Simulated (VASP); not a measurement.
# BP: electronic free energy of the static lattice less the lowest against volume, fitted and tested on a withheld row

System: BP, 1 B and 1 P in the cell, space group F-43m. From the study “BP: structure and properties in VASP”.

Method: r2SCAN; plane waves and PAW (B, P) (VASP 6.6.1). Settings shared by all rows: PAW datasets (B, P), PAW release PBE 64, 7×7×7 k-mesh, ENCUT 420 eV, ISMEAR 0, SIGMA 0.05 eV. Semilocal functionals usually underestimate gaps. No search among competing phases was made, and a listed structure need not be the one stable at ambient conditions. All values are for a static lattice at zero temperature.

Each row is one run; the cell is scaled evenly and the fractional positions agree within 0.0002.

Results; the value marked ? is withheld:

```
volume (Å³/atom)  electronic free energy of the static lattice less the lowest (meV/atom)
          10.943                                                                    24.71
          11.176                                                                    10.67
          11.409                                                                     2.61
          11.642                                                                     0.00
          11.875                                                                        ?
          12.108                                                                     9.19
          12.341                                                                    20.11
```

Q: Fit the rows given and predict the electronic free energy of the static lattice less the lowest at volume = 11.875 Å³/atom.

**Law.** Energy against volume follows the Birch–Murnaghan form, which is a polynomial in the Eulerian strain: third order, a cubic in t = (V/11.642)^(−2/3) − 1. In symbols, E = c0 + c1 t + c2 t² + c3 t³, with electronic free energy of the static lattice less the lowest in meV/atom.

**Fit.** Least squares on 6 rows gives c0 = 0.004874, c1 = 4.0624, c2 = 13880.5 and c3 = -1554.07.

```csv
volume (Å³/atom),t,computed,fit,computed − fit
10.943,0.042143,24.71,24.712,-0.002
11.176,0.027608,10.67,10.664,0.006
11.409,0.013569,2.61,2.612,-0.002
11.642,0,0.00,0.005,-0.005
12.108,-0.025825,9.19,9.184,0.006
12.341,-0.038126,20.11,20.113,-0.003
```

The slope vanishes at t = -1.46e-4, so the minimum lies at V = 11.642 × (1 + t)^(−3/2) = 11.64 Å³/atom. There B = V d²E/dV² = (4/9)(1 + t)² (d²E/dt²) / V = 170 GPa.

**Prediction.** At volume = 11.875 Å³/atom, t = -0.013124, so the law predicts 2.346 meV/atom. The computed value is 2.34 meV/atom, within one unit of its last digit of the prediction. The row lies between fitted rows, so this is an interpolation. The miss is of the size of the rounding of the printed values.

Wall times in the study that this comes from, which may hold more runs than are used here (VASP, SCF, r2SCAN, BP, 2 atoms, k-mesh 7×7×7, cutoff 420 eV): 4 runs, 5.6 to 6 s each, on 2 MPI ranks of Intel Xeon Platinum 8375C at 2.90GHz (Ice Lake), shared host.

[Lines on the potential files, build, host, timing and source positions are cut from VASP's logs without a mark.]

[Logs are printed without paths, hosts, clocks, repeated set-up lines and the standing remarks that a program may print on its own settings, such as how far it seeks lower states.]

[Hosts, paths, dates, database ids (printed as entryN), source tags and the programs' standing remarks are cut or masked in the printed files.]

[A measured line is paired with the nearest computed mode of its activity, which favours agreement.]

[In band tables of VASP the shares of atoms and orbitals are scaled to a sum of 1 inside the atoms' spheres.]
